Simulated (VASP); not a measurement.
## ZrN with PBEsol + D3(BJ): from relaxation to properties

Wanted: the relaxed cell of ZrN and its properties. The steps: full relaxation (PBEsol + D3(BJ)), second relaxation, density, ELF and potential (PBEsol + D3(BJ)), band structure (PBEsol + D3(BJ)), total and projected DOS (PBEsol + D3(BJ)), core-level energies (PBEsol + D3(BJ)), zone-centre phonons (PBEsol + D3(BJ)) and field gradients at the nuclei (PBEsol + D3(BJ)). The start is a cell from a database of measured crystal structures.

Main program and level: VASP 6.6.1; PBEsol with D3(BJ); plane waves and PAW (Zr_sv, N).

Most raw output is cut from this account.

The database entry behind the starting cell differs from later determinations by our own check (an axis about 0.5 % long against later determinations), so it need not match the best structure at ambient conditions.

**1. Starting point**

Before any relaxation, the start is as follows. The structure is cubic, space group Fm-3m (No. 225). The conventional cell has a = 4.600 Å, b = 4.600 Å, c = 4.600 Å, α = 90.00°, β = 90.00°, γ = 90.00°. Nearest to Zr lie 6 N at 2.30 Å. Nearest to N lie 6 Zr at 2.30 Å. Farther neighbours and most contacts between anions are not listed.

Structure file:

```xyz
2
Lattice="0.0000 2.3000 2.3000 2.3000 0.0000 2.3000 2.3000 2.3000 0.0000" Properties=species:S:1:pos:R:3 pbc="T T T"
Zr    2.3000    2.3000    2.3000
N     0.0000    0.0000    0.0000
```

**2. Full relaxation (PBEsol + D3(BJ))**

Properties are meant for the cell that this level of theory prefers, so cell and atoms are relaxed first (ISIF = 3) until forces and stress are small; EDIFFG sets the threshold. PBEsol restores the gradient expansion of exchange and is tuned for the cells of solids. A dispersion term adds the long-range attraction that semilocal functionals lack. D3 with Becke-Johnson damping keeps a finite attraction at short range.

Contents of INCAR:

```
SYSTEM = ZrN
PREC = Accurate
ENCUT = 520
EDIFF = 1E-06
NELM = 100
ISMEAR = 0
SIGMA = 0.05
LREAL = .FALSE.
ALGO = Normal
GGA = PS
IVDW = 12
NBANDS = 14
LASPH = .TRUE.
LORBIT = 11
LWAVE = .FALSE.
LCHARG = .FALSE.
KPAR = 2
IBRION = 2
NSW = 60
ISIF = 3
EDIFFG = -0.01
```

Contents of POSCAR:

```
ZrN
1.0
    0.0000000000      2.3000000000      2.3000000000
    2.3000000000      0.0000000000      2.3000000000
    2.3000000000      2.3000000000      0.0000000000
Zr N
1 1
Direct
    0.5000000000      0.5000000000      0.5000000000
    0.0000000000      0.0000000000      0.0000000000
```

Contents of KPOINTS:

```
Automatic mesh
0
Gamma
8 8 8
0 0 0
```

Potentials, in the order of the species: Zr_sv and N (PBE family, release 64).

Started as:

```bash
$ mpirun -np 2 vasp_std
```

Run time: 26 s. Hardware: 2 MPI ranks of AMD EPYC 7R43, shared host; peak memory 0.25 GiB.

This run has no spin polarisation. Its electron count is odd, so without a moment it is a metal by construction. The k-mesh is coarse for a metal. The PAW data sets were made with PBE, which is usual practice but a small mismatch for other functionals. The run keeps the 48 symmetry operations of its start, so it cannot find a distortion of lower symmetry.

Relaxation path:

| step | energy less that of the first step (eV) | largest force (eV/Å) | pressure (GPa) | volume (Å³) |
| --- | --- | --- | --- | --- |
| 1 | 0.0000 | 0.0000 | -12.87 | 24.33 |
| 2 | 0.1431 | 0.0000 | 32.48 | 21.05 |
| 3 | -0.0506 | 0.0000 | -0.41 | 23.16 |
| 4 | -0.0506 | 0.0000 | -0.07 | 23.13 |

| conventional cell, symmetrised | before | after | change |
| --- | --- | --- | --- |
| a (Å) | 4.600 | 4.523 | -1.7 % |
| b (Å) | 4.600 | 4.523 | -1.7 % |
| c (Å) | 4.600 | 4.523 | -1.7 % |
| volume (Å³/atom) | 12.17 | 11.57 | -4.9 % |

Final coordinates:

```cif
data_structure
_symmetry_space_group_name_H-M 'P 1'
_symmetry_Int_Tables_number 1
_cell_length_a 3.1983
_cell_length_b 3.1983
_cell_length_c 3.1983
_cell_angle_alpha 60.000
_cell_angle_beta 60.000
_cell_angle_gamma 60.000
_cell_volume 23.13
loop_
_atom_site_label
_atom_site_type_symbol
_atom_site_fract_x
_atom_site_fract_y
_atom_site_fract_z
_atom_site_occupancy
Zr1 Zr 0.50000 0.50000 0.50000 1
N2 N 0.00000 0.00000 0.00000 1
```

Numbers from this step:

```
electrons                       : 17
bands                           : 14
irreducible k-points            : 29
symmetry operations             : 48
free energy (TOTEN)             : -22.39 eV
energy at zero smearing         : -22.39 eV
Fermi energy                    : 12.34 eV
pressure                        : -0.06784 GPa
metallic                        : yes
SCF cycles over all ionic steps : 38
```

It ends with forces that vanish by symmetry and a pressure of -0.07 GPa. The volume lies -4.9 % from that of the database's start, which holds the thermal and zero-point expansion of its experiment.

**3. Second relaxation**

The basis stayed that of the start cell while the cell moved. A rerun from the cell reached resets it; the error of the finite cutoff stays. The mesh changes with the cell too.

INCAR is that of step 2.

Contents of POSCAR:

```
ZrN
1.0
    0.0000000000      2.2615600991      2.2615600991
    2.2615600991      0.0000000000      2.2615600991
    2.2615600991      2.2615600991      0.0000000000
Zr N
1 1
Direct
    0.5000000000      0.5000000000      0.5000000000
    0.0000000000      0.0000000000      0.0000000000
```

Contents of KPOINTS:

```
Automatic mesh
0
Gamma
9 9 9
0 0 0
```

Started as:

```bash
$ mpirun -np 2 vasp_std
```

It took 19 s on 2 MPI ranks; peak memory 0.22 GiB.

Little changed from the start: no atom moved by 0.005 Å and no cell edge by 0.1 %.

Numbers from this step:

* irreducible k-points: 35
* free energy (TOTEN): -22.42 eV
* energy at zero smearing: -22.42 eV
* Fermi energy: 12.32 eV
* pressure: 0.01356 GPa
* SCF cycles over all ionic steps: 26

It ends with forces that vanish by symmetry and a pressure of 0.01 GPa. The volume moved by only 0.11 %, so the volume is settled.

**4. Density, ELF and potential (PBEsol + D3(BJ))**

A single point on the relaxed cell gives a clean self-consistent state, with density, ELF and potential written out.

Changes to INCAR since step 3:

```diff
@@ -15,7 +15,5 @@
 LWAVE = .FALSE.
-LCHARG = .FALSE.
-KPAR = 2
-IBRION = 2
-NSW = 60
-ISIF = 3
-EDIFFG = -0.01
+LCHARG = .TRUE.
+ISIF = 2
+LELF = .TRUE.
+LVHAR = .TRUE.
```

Contents of POSCAR:

```
ZrN
1.0
    0.0000000000      2.2607172394      2.2607172394
    2.2607172394      0.0000000000      2.2607172394
    2.2607172394      2.2607172394      0.0000000000
Zr N
1 1
Direct
    0.5000000000      0.5000000000      0.5000000000
    0.0000000000      0.0000000000      0.0000000000
```

KPOINTS is that of step 3.

Started as:

```bash
$ mpirun -np 2 vasp_std
```

The job ended after 9.4 s (2 MPI ranks; peak memory 0.2 GiB; 17 s of CPU time).

Numbers from this step:

- SCF cycles: 13
- pressure: -0.003249 GPa

Valence electrons inside each PAW sphere by angular momentum. Sphere charges, by row:

| atom | s (e) | p (e) | d (e) | tot (e) |
| --- | --- | --- | --- | --- |
| Zr1 | 2.171 | 6.041 | 1.735 | 9.948 |
| N2 | 1.239 | 2.487 | 0 | 3.726 |

Valence density in the ac plane of the conventional cell at fractional y = 0.000, with atoms of Zr and N within 0.2 Å of it. It is the smooth field of the valence electrons, not physical close to the nuclei.

Ten even steps from '_' (0.2 e/Å³) to '@' (5.6 e/Å³), each cell a mean:
```
**==..__..==%%@@**::____::++
--..______::==++--..____..::
____________....____________
____________________________
--..________......______..::
##++..____..====::..____--**
@@##--____--****==..__..++@@
@@**::____::++**==..__..==%%
++--..____..::--..______::==
..________________________..
____________________________
....______..::--..________..
==::..____--**##++..____..==
**==..__..++@@@@##--____--**
```
Columns run along a (4.5 Å), rows up along c (4.5 Å), edges of the conventional cell, whose origin can differ from the input's. Atoms in or near the plane, at fractional coordinates: Zr at (0.50, 0.00), Zr at (0.00, 0.50), N at (0.00, 0.00), N at (0.50, 0.50).

Electrostatic potential energy in the ac plane of the conventional cell at fractional y = 0.000, with atoms of Zr and N within 0.2 Å of it. With pseudopotentials it is smooth inside the atoms' cores, unlike the true potential.

Ten even steps from '0' (-69 eV) to '9' (-2 eV), each cell a mean:
```
34996200148972
68998421369997
99999865789999
88999999999998
35799998999864
01589843699731
00389634389510
01489723499620
13699976899842
57899999999986
99999988899999
89998643579999
36997310158984
43895100038963
```
Columns run along a (4.5 Å; values clipped at the 3rd and 97th percentile), rows up along c (4.5 Å), edges of the conventional cell, whose origin can differ from the input's. Atoms in or near the plane, at fractional coordinates: Zr at (0.50, 0.00), Zr at (0.00, 0.50), N at (0.00, 0.00), N at (0.50, 0.50).

ELF in the ac plane of the conventional cell at fractional y = 0.000, with atoms of Zr and N within 0.2 Å of it. It is the smooth field of the valence electrons, not physical close to the nuclei.

Values, 14 rows by 14 columns, each cell a mean:
```
0.48 0.74 0.73 0.29 0.37 0.75 0.77 0.76 0.80 0.61 0.22 0.52 0.78 0.57
0.78 0.79 0.64 0.25 0.25 0.60 0.75 0.77 0.72 0.41 0.17 0.45 0.75 0.78
0.53 0.49 0.37 0.19 0.14 0.25 0.37 0.40 0.31 0.16 0.14 0.29 0.45 0.52
0.23 0.20 0.15 0.14 0.19 0.25 0.29 0.29 0.28 0.23 0.17 0.14 0.17 0.22
0.64 0.54 0.28 0.15 0.37 0.64 0.73 0.73 0.70 0.54 0.23 0.16 0.41 0.61
0.79 0.78 0.54 0.20 0.49 0.79 0.74 0.67 0.78 0.70 0.28 0.31 0.72 0.80
0.71 0.79 0.64 0.23 0.53 0.78 0.48 0.27 0.67 0.73 0.29 0.40 0.77 0.76
0.76 0.80 0.61 0.22 0.52 0.78 0.57 0.48 0.74 0.73 0.29 0.37 0.75 0.77
0.77 0.72 0.41 0.17 0.45 0.75 0.78 0.78 0.79 0.64 0.25 0.25 0.60 0.75
0.40 0.31 0.16 0.14 0.29 0.45 0.52 0.53 0.49 0.37 0.19 0.14 0.25 0.37
0.29 0.28 0.23 0.17 0.14 0.17 0.22 0.23 0.20 0.15 0.14 0.19 0.25 0.29
0.73 0.70 0.54 0.23 0.16 0.41 0.61 0.64 0.54 0.28 0.15 0.37 0.64 0.73
0.67 0.78 0.70 0.28 0.31 0.72 0.80 0.79 0.78 0.54 0.20 0.49 0.79 0.74
0.27 0.67 0.73 0.29 0.40 0.77 0.76 0.71 0.79 0.64 0.23 0.53 0.78 0.48
```
Columns run along a (4.5 Å), rows up along c (4.5 Å), edges of the conventional cell, whose origin can differ from the input's. Atoms in or near the plane, at fractional coordinates: Zr at (0.50, 0.00), Zr at (0.00, 0.50), N at (0.00, 0.00), N at (0.50, 0.50).

In this run the pressure is 0.00 GPa, small enough to go on.

**5. Band structure (PBEsol + D3(BJ))**

Levels along the symmetry lines show where the bands peak and cross; KPOINTS_OPT computes them in the converged potential.

Contents of INCAR:

```
SYSTEM = ZrN
PREC = Accurate
ENCUT = 520
EDIFF = 1E-06
NELM = 100
ISMEAR = 0
SIGMA = 0.05
LREAL = .FALSE.
ALGO = Normal
GGA = PS
IVDW = 12
NBANDS = 20
LASPH = .TRUE.
LORBIT = 11
LWAVE = .FALSE.
LCHARG = .FALSE.
KPAR = 2
```

POSCAR is that of step 4.

KPOINTS is that of step 4.

Contents of KPOINTS_OPT:

```
Line mode
16
Line-mode
Reciprocal
  0.00000000   0.00000000   0.00000000 GAMMA
  0.50000000   0.00000000   0.50000000 X

  0.50000000   0.00000000   0.50000000 X
  0.50000000   0.25000000   0.75000000 W

  0.50000000   0.25000000   0.75000000 W
  0.37500000   0.37500000   0.75000000 K

  0.37500000   0.37500000   0.75000000 K
  0.00000000   0.00000000   0.00000000 GAMMA

  0.00000000   0.00000000   0.00000000 GAMMA
  0.50000000   0.50000000   0.50000000 L

  0.50000000   0.50000000   0.50000000 L
  0.62500000   0.25000000   0.62500000 U

  0.62500000   0.25000000   0.62500000 U
  0.50000000   0.25000000   0.75000000 W

  0.50000000   0.25000000   0.75000000 W
  0.50000000   0.50000000   0.50000000 L

  0.50000000   0.50000000   0.50000000 L
  0.37500000   0.37500000   0.75000000 K

  0.62500000   0.25000000   0.62500000 U
  0.50000000   0.00000000   0.50000000 X
```

Started as:

```bash
$ mpirun -np 2 vasp_std
```

Elapsed: 46 s, on 2 MPI ranks; peak memory 0.25 GiB.

This step gave:

```yaml
scf_cycles: 12
bands: 20
pressure: 7.66e-4 GPa
```

The electronic bands at the labelled points (eV, zero at the Fermi level; # counts the bands kept):

| point | #1 | #2 | #3 | #4 | #5 | #6 | #7 |
| --- | --- | --- | --- | --- | --- | --- | --- |
| Γ | -2.65 | -2.65 | -2.65 | -0.40 | -0.40 | -0.40 | 1.71 |
| 0.47 of the way | -6.03 | -3.39 | -3.39 | -2.20 | 2.47 | 2.69 | 2.69 |
| X | -4.47 | -3.66 | -3.11 | -3.11 | 3.63 | 4.91 | 4.91 |
| 0.53 of the way | -4.61 | -4.58 | -4.50 | -1.29 | 3.54 | 4.69 | 4.92 |
| W | -5.56 | -4.74 | -4.74 | 1.12 | 1.12 | 4.93 | 5.09 |
| 0.47 of the way | -5.54 | -4.72 | -4.69 | -0.05 | 2.42 | 4.72 | 5.26 |
| K | -5.58 | -4.70 | -4.52 | -0.71 | 3.66 | 3.97 | 5.66 |
| 0.47 of the way | -6.50 | -5.37 | -4.46 | 1.10 | 1.16 | 3.12 | 3.73 |
| Γ | -2.65 | -2.65 | -2.65 | -0.40 | -0.40 | -0.40 | 1.71 |
| 0.53 of the way | -5.96 | -4.85 | -4.85 | 0.84 | 1.36 | 1.36 | 5.36 |
| L | -7.86 | -5.86 | -5.86 | 3.27 | 3.35 | 3.35 | 4.94 |
| 0.53 of the way | -6.91 | -5.37 | -5.26 | 1.26 | 3.05 | 3.40 | 6.24 |
| U | -5.58 | -4.70 | -4.52 | -0.71 | 3.66 | 3.97 | 5.66 |
| 0.47 of the way | -5.55 | -4.72 | -4.66 | -0.19 | 2.60 | 4.65 | 5.32 |
| W | -5.56 | -4.74 | -4.74 | 1.12 | 1.12 | 4.93 | 5.09 |
| 0.53 of the way | -6.90 | -5.35 | -5.27 | 1.67 | 2.17 | 3.90 | 6.21 |
| L | -7.86 | -5.86 | -5.86 | 3.27 | 3.35 | 3.35 | 4.94 |
| 0.53 of the way | -6.91 | -5.37 | -5.26 | 1.26 | 3.05 | 3.40 | 6.24 |
| K | -5.58 | -4.70 | -4.52 | -0.71 | 3.66 | 3.97 | 5.66 |
| jump to U | -5.58 | -4.70 | -4.52 | -0.71 | 3.66 | 3.97 | 5.66 |
| 0.53 of the way | -4.53 | -4.39 | -3.54 | -2.33 | 4.33 | 4.56 | 4.69 |
| X | -4.47 | -3.66 | -3.11 | -3.11 | 3.63 | 4.91 | 4.91 |

Of the projections kept (Zr, N), the largest for each band there; the rest of the weight can lie on other orbitals:

| point | #1 | #2 | #3 | #4 | #5 | #6 | #7 |
| --- | --- | --- | --- | --- | --- | --- | --- |
| Γ | N 0.97 | N 0.97 | N 0.97 | Zr 1.00 | Zr 1.00 | Zr 1.00 | Zr 1.00 |
| X | N 0.75 | Zr 1.00 | N 0.90 | N 0.90 | Zr 1.00 | Zr 1.00 | Zr 1.00 |
| W | N 0.64 | N 0.60 | N 0.60 | Zr 0.69 | Zr 0.69 | Zr 1.00 | Zr 0.85 |
| K | N 0.55 | N 0.66 | N 0.67 | Zr 0.73 | Zr 0.77 | Zr 1.00 | Zr 0.83 |
| Γ | N 0.97 | N 0.97 | N 0.97 | Zr 1.00 | Zr 1.00 | Zr 1.00 | Zr 1.00 |
| L | Zr 0.52 | N 0.55 | N 0.55 | Zr 0.65 | Zr 0.94 | Zr 0.94 | Zr 0.73 |

There is no gap at this level.

Of the bands kept, 3 cross the Fermi level on this path.

**6. Total and projected DOS (PBEsol + D3(BJ))**

Here the states are counted by energy and projected on the atoms. The mesh is finer than in the run before.

Changes to INCAR since step 5:

```diff
@@ -5,3 +5,3 @@
 NELM = 100
-ISMEAR = 0
+ISMEAR = -5
 SIGMA = 0.05
@@ -17 +17,2 @@
 KPAR = 2
+NEDOS = 2001
```

POSCAR is that of step 5.

Contents of KPOINTS:

```
Automatic mesh
0
Gamma
13 13 13
0 0 0
```

Started as:

```bash
$ mpirun -np 2 vasp_std
```

The job ended after 30 s (2 MPI ranks; peak memory 0.27 GiB; 58 s of CPU time).

With tetrahedra the forces and stress of a metal are not exact derivatives of the energy.

This step gave:

* irreducible k-points: 84
* free energy (TOTEN): -22.41 eV
* Fermi energy: 12.40 eV
* pressure: -0.01713 GPa
* DOS at the Fermi level: 0.6432 states/eV/cell

The density of states has structure finer than the step of the table below, so its rows give means over 1 eV, whole bins alone (the curve runs from -12.0 to 7.94 eV). Peaks (eV: height): total -4.9: 4.14, 3.3: 2.45, 4.5: 1.97, 5.7: 1.59; Zr d -4.9: 0.729, 3.3: 1.78, 4.5: 1.48, 5.5: 0.824; N p -4.9: 1.58, 3.3: 0.247; Zr p -4.9: 0.269, 5.7: 0.0693; Zr s -6.8: 0.091, 4.8: 0.0481.

States under -12.0 eV and over 7.9 eV are left out. Density of states against energy, zero at the Fermi level; means over each step; values in states/eV/cell:

| energy (eV) | total | Zr d | N p | Zr p | Zr s | N s |
| --- | --- | --- | --- | --- | --- | --- |
| -9 | 0 | 0 | 0 | 0 | 0 | 0 |
| -8 | 0.0610 | 0.00996 | 0.0172 | 4.2e-4 | 0.00694 | 2.2e-4 |
| -7 | 0.723 | 0.118 | 0.228 | 0.0120 | 0.0652 | 0.00383 |
| -6 | 1.36 | 0.278 | 0.506 | 0.0318 | 0.0543 | 0.00588 |
| -5 | 2.77 | 0.556 | 1.08 | 0.132 | 0.0118 | 0.00835 |
| -4 | 0.990 | 0.182 | 0.419 | 0.0340 | 0.00264 | 0.00207 |
| -3 | 0.154 | 0.0256 | 0.0688 | 0.00410 | 2.5e-4 | 1.7e-4 |
| -2 | 0.230 | 0.0979 | 0.0457 | 0.00201 | 7.8e-4 | 4.2e-4 |
| -1 | 0.416 | 0.207 | 0.0641 | 0.00118 | 0.00193 | 0.00118 |
| 0 | 0.653 | 0.351 | 0.0889 | 0.00106 | 0.00376 | 0.00272 |
| 1 | 0.779 | 0.445 | 0.0980 | 0.00230 | 0.00430 | 0.00412 |
| 2 | 0.991 | 0.644 | 0.105 | 0.00308 | 0.00423 | 0.00416 |
| 3 | 1.86 | 1.31 | 0.194 | 0.00381 | 0.0127 | 0.0143 |
| 4 | 1.65 | 1.22 | 0.126 | 0.00533 | 0.0287 | 0.0338 |
| 5 | 1.43 | 0.914 | 0.104 | 0.0207 | 0.0447 | 0.0968 |
| 6 | 1.20 | 0.604 | 0.135 | 0.0456 | 0.0330 | 0.0915 |
| 7 | 0.815 | 0.435 | 0.157 | 0.0260 | 0.0170 | 0.0187 |

The finer mesh and the other smearing move the Fermi level by +0.08 eV from the 9×9×9 run, one measure of the sampling error in the zero of the bands above. Of the states within 0.3 eV of the Fermi level, the largest shares in the PAW spheres are Zr d 54 % and N p 14 %. The rest lies in smaller channels or between the spheres.

**7. Core-level energies (PBEsol + D3(BJ))**

ICORELEVEL = 1 prints the core eigenvalues in the potential of the ground state.

Contents of INCAR:

```
SYSTEM = ZrN
PREC = Accurate
ENCUT = 520
EDIFF = 1E-06
NELM = 100
ISMEAR = 0
SIGMA = 0.05
LREAL = .FALSE.
ALGO = Normal
GGA = PS
IVDW = 12
NBANDS = 14
LASPH = .TRUE.
LORBIT = 11
LWAVE = .FALSE.
LCHARG = .FALSE.
KPAR = 2
ICORELEVEL = 1
```

POSCAR is that of step 6.

Contents of KPOINTS:

```
Automatic mesh
0
Gamma
9 9 9
0 0 0
```

Started as:

```bash
$ mpirun -np 2 vasp_std
```

Run time: 14 s. Hardware: 2 MPI ranks; peak memory 0.23 GiB.

These are scalar-relativistic Kohn-Sham levels of the ground state, with no core hole, so they are not binding energies.

Numbers from this step:

| Quantity | Value |
| --- | --- |
| SCF cycles | 13 |
| bands | 14 |
| irreducible k-points | 35 |
| free energy (TOTEN) | -22.42 eV |
| Fermi energy | 12.32 eV |
| pressure | -0.003249 GPa |

Kohn-Sham core levels. Core levels, by row:

| atom | shell | level below the Fermi level (eV) |
| --- | --- | --- |
| Zr1 | 1s | 17816 |
| Zr1 | 2s | 2464 |
| Zr1 | 2p | 2196 |
| Zr1 | 3s | 399.1 |
| Zr1 | 3p | 312 |
| Zr1 | 3d | 169.1 |
| N2 | 1s | 377.7 |

**8. Zone-centre phonons (PBEsol + D3(BJ))**

Zone-centre modes test whether the atoms sit at a minimum within this cell. IBRION = 6 takes the force constants from differences of forces between displaced cells, so the forces must be tight.

Contents of INCAR:

```
SYSTEM = ZrN
PREC = Accurate
ENCUT = 520
EDIFF = 1E-08
NELM = 100
ISMEAR = 1
SIGMA = 0.2
LREAL = .FALSE.
ALGO = Normal
GGA = PS
IVDW = 12
NBANDS = 14
LASPH = .TRUE.
LORBIT = 11
LWAVE = .FALSE.
LCHARG = .FALSE.
KPAR = 2
IBRION = 6
NFREE = 2
POTIM = 0.015
ISIF = 2
NSW = 1
```

POSCAR is that of step 7.

Contents of KPOINTS:

```
Automatic mesh
0
Gamma
15 15 15
0 0 0
```

Started as:

```bash
$ mpirun -np 2 vasp_std
```

Run time: 2.5 min. Hardware: 2 MPI ranks; peak memory 0.52 GiB.

The last energy, forces, stress and levels in OUTCAR belong to the last displaced cell, not to the cell of POSCAR.

This step gave:

| Quantity | Value |
| --- | --- |
| irreducible k-points | 120 |
| pressure of the cell | -0.006087 GPa |
| largest force of the cell | 0 eV/Å |

The modes at Γ (shares of kinetic energy by element, %):

| mode | frequency (cm⁻¹) | symmetry | Zr % | N % |
| --- | --- | --- | --- | --- |
| 1 | 0.0 | acoustic | 87 | 13 |
| 2 | 0.0 | acoustic | 87 | 13 |
| 3 | 0.0 | acoustic | 87 | 13 |
| 4 | 520.6 | T1u | 13 | 87 |
| 5 | 520.6 | T1u | 13 | 87 |
| 6 | 520.6 | T1u | 13 | 87 |

Displacements in mode 5 (520.6 cm⁻¹), the largest set to 1:
```
Zr1  0.00  0.00 -0.15
N2   0.00  0.00  1.00
```

The three acoustic modes come out at zero, and all others are real. By the characters of their eigenvectors the optical modes sort into (cm⁻¹) infrared active: T1u 521.

**9. Field gradients at the nuclei (PBEsol + D3(BJ))**

Field gradients probe how far the charge around each nucleus departs from cubic symmetry; LASPH keeps the non-spherical terms inside the spheres.

Contents of INCAR:

```
SYSTEM = ZrN
PREC = Accurate
ENCUT = 520
EDIFF = 1E-07
NELM = 100
ISMEAR = 0
SIGMA = 0.05
LREAL = .FALSE.
ALGO = Normal
GGA = PS
IVDW = 12
NBANDS = 14
LASPH = .TRUE.
LORBIT = 11
LWAVE = .FALSE.
LCHARG = .FALSE.
KPAR = 2
LEFG = .TRUE.
```

POSCAR is that of step 8.

Contents of KPOINTS:

```
Automatic mesh
0
Gamma
9 9 9
0 0 0
```

Started as:

```bash
$ mpirun -np 2 vasp_std
```

Wall time 12 s (2 MPI ranks); peak memory 0.23 GiB.

Numbers from this step:

- irreducible k-points: 35
- pressure: -0.004404 GPa

Electric field gradients, by row:

| atom | Vxx (V/Å²) | Vyy (V/Å²) | Vzz (V/Å²) | asymmetry |
| --- | --- | --- | --- | --- |
| Zr1 | 0 | 0 | 0 | - |
| N2 | -0.001 | -0.001 | 0.002 | - |

All gradients vanish within the noise.

The run ends at a pressure of 0.00 GPa.

**10. Outcome**

```
relaxed volume                            : 11.55 Å³/atom
relaxed conventional cell a, b, c         : 4.521, 4.521, 4.521 Å
space group after relaxing, within 0.02 Å : Fm-3m (No. 225)
band gap                                  : none, a metal
DOS at the Fermi level                    : 0.643 states/eV/cell
shallowest level of the frozen cores      : Zr1 3d, 169.1 eV deep
highest zone-centre mode                  : 521 cm⁻¹
largest field gradient Vzz                : zero within the noise on all sites
```

**Reading.** With PBEsol + D3(BJ), ZrN relaxes to 11.55 Å³/atom in space group Fm-3m (held by the symmetry of the run) and comes out as a metal. Against the listed cell the volume lies -5.0 %. Band structure (PBEsol + D3(BJ)): Of the bands kept, 3 cross the Fermi level on this path. Zone-centre phonons (PBEsol + D3(BJ)): The highest mode in this list at Γ, 520.6 cm⁻¹, is mostly motion of N (87 % of the kinetic energy). Spin-orbit coupling is left out; it would split some degenerate bands. The k-sampling is coarse for a metal, so the Fermi level, pressures and the shape of the cell carry errors. With an odd electron count and no spin the cell is a metal by construction. Modes at Γ alone can't show that the crystal is stable at other wave vectors. No search among competing phases was made, and a listed structure need not be the one stable at ambient conditions. All values are for a static lattice at zero temperature.

[Lines on the potential files, build, host, timing and source positions are cut from VASP's logs without a mark.]

[Logs are printed without paths, hosts, clocks, repeated set-up lines and the standing remarks that a program may print on its own settings, such as how far it seeks lower states.]

[Hosts, paths, dates, database ids (printed as entryN), source tags and the programs' standing remarks are cut or masked in the printed files.]

[A measured line is paired with the nearest computed mode of its activity, which favours agreement.]

[In band tables of VASP the shares of atoms and orbitals are scaled to a sum of 1 inside the atoms' spheres.]
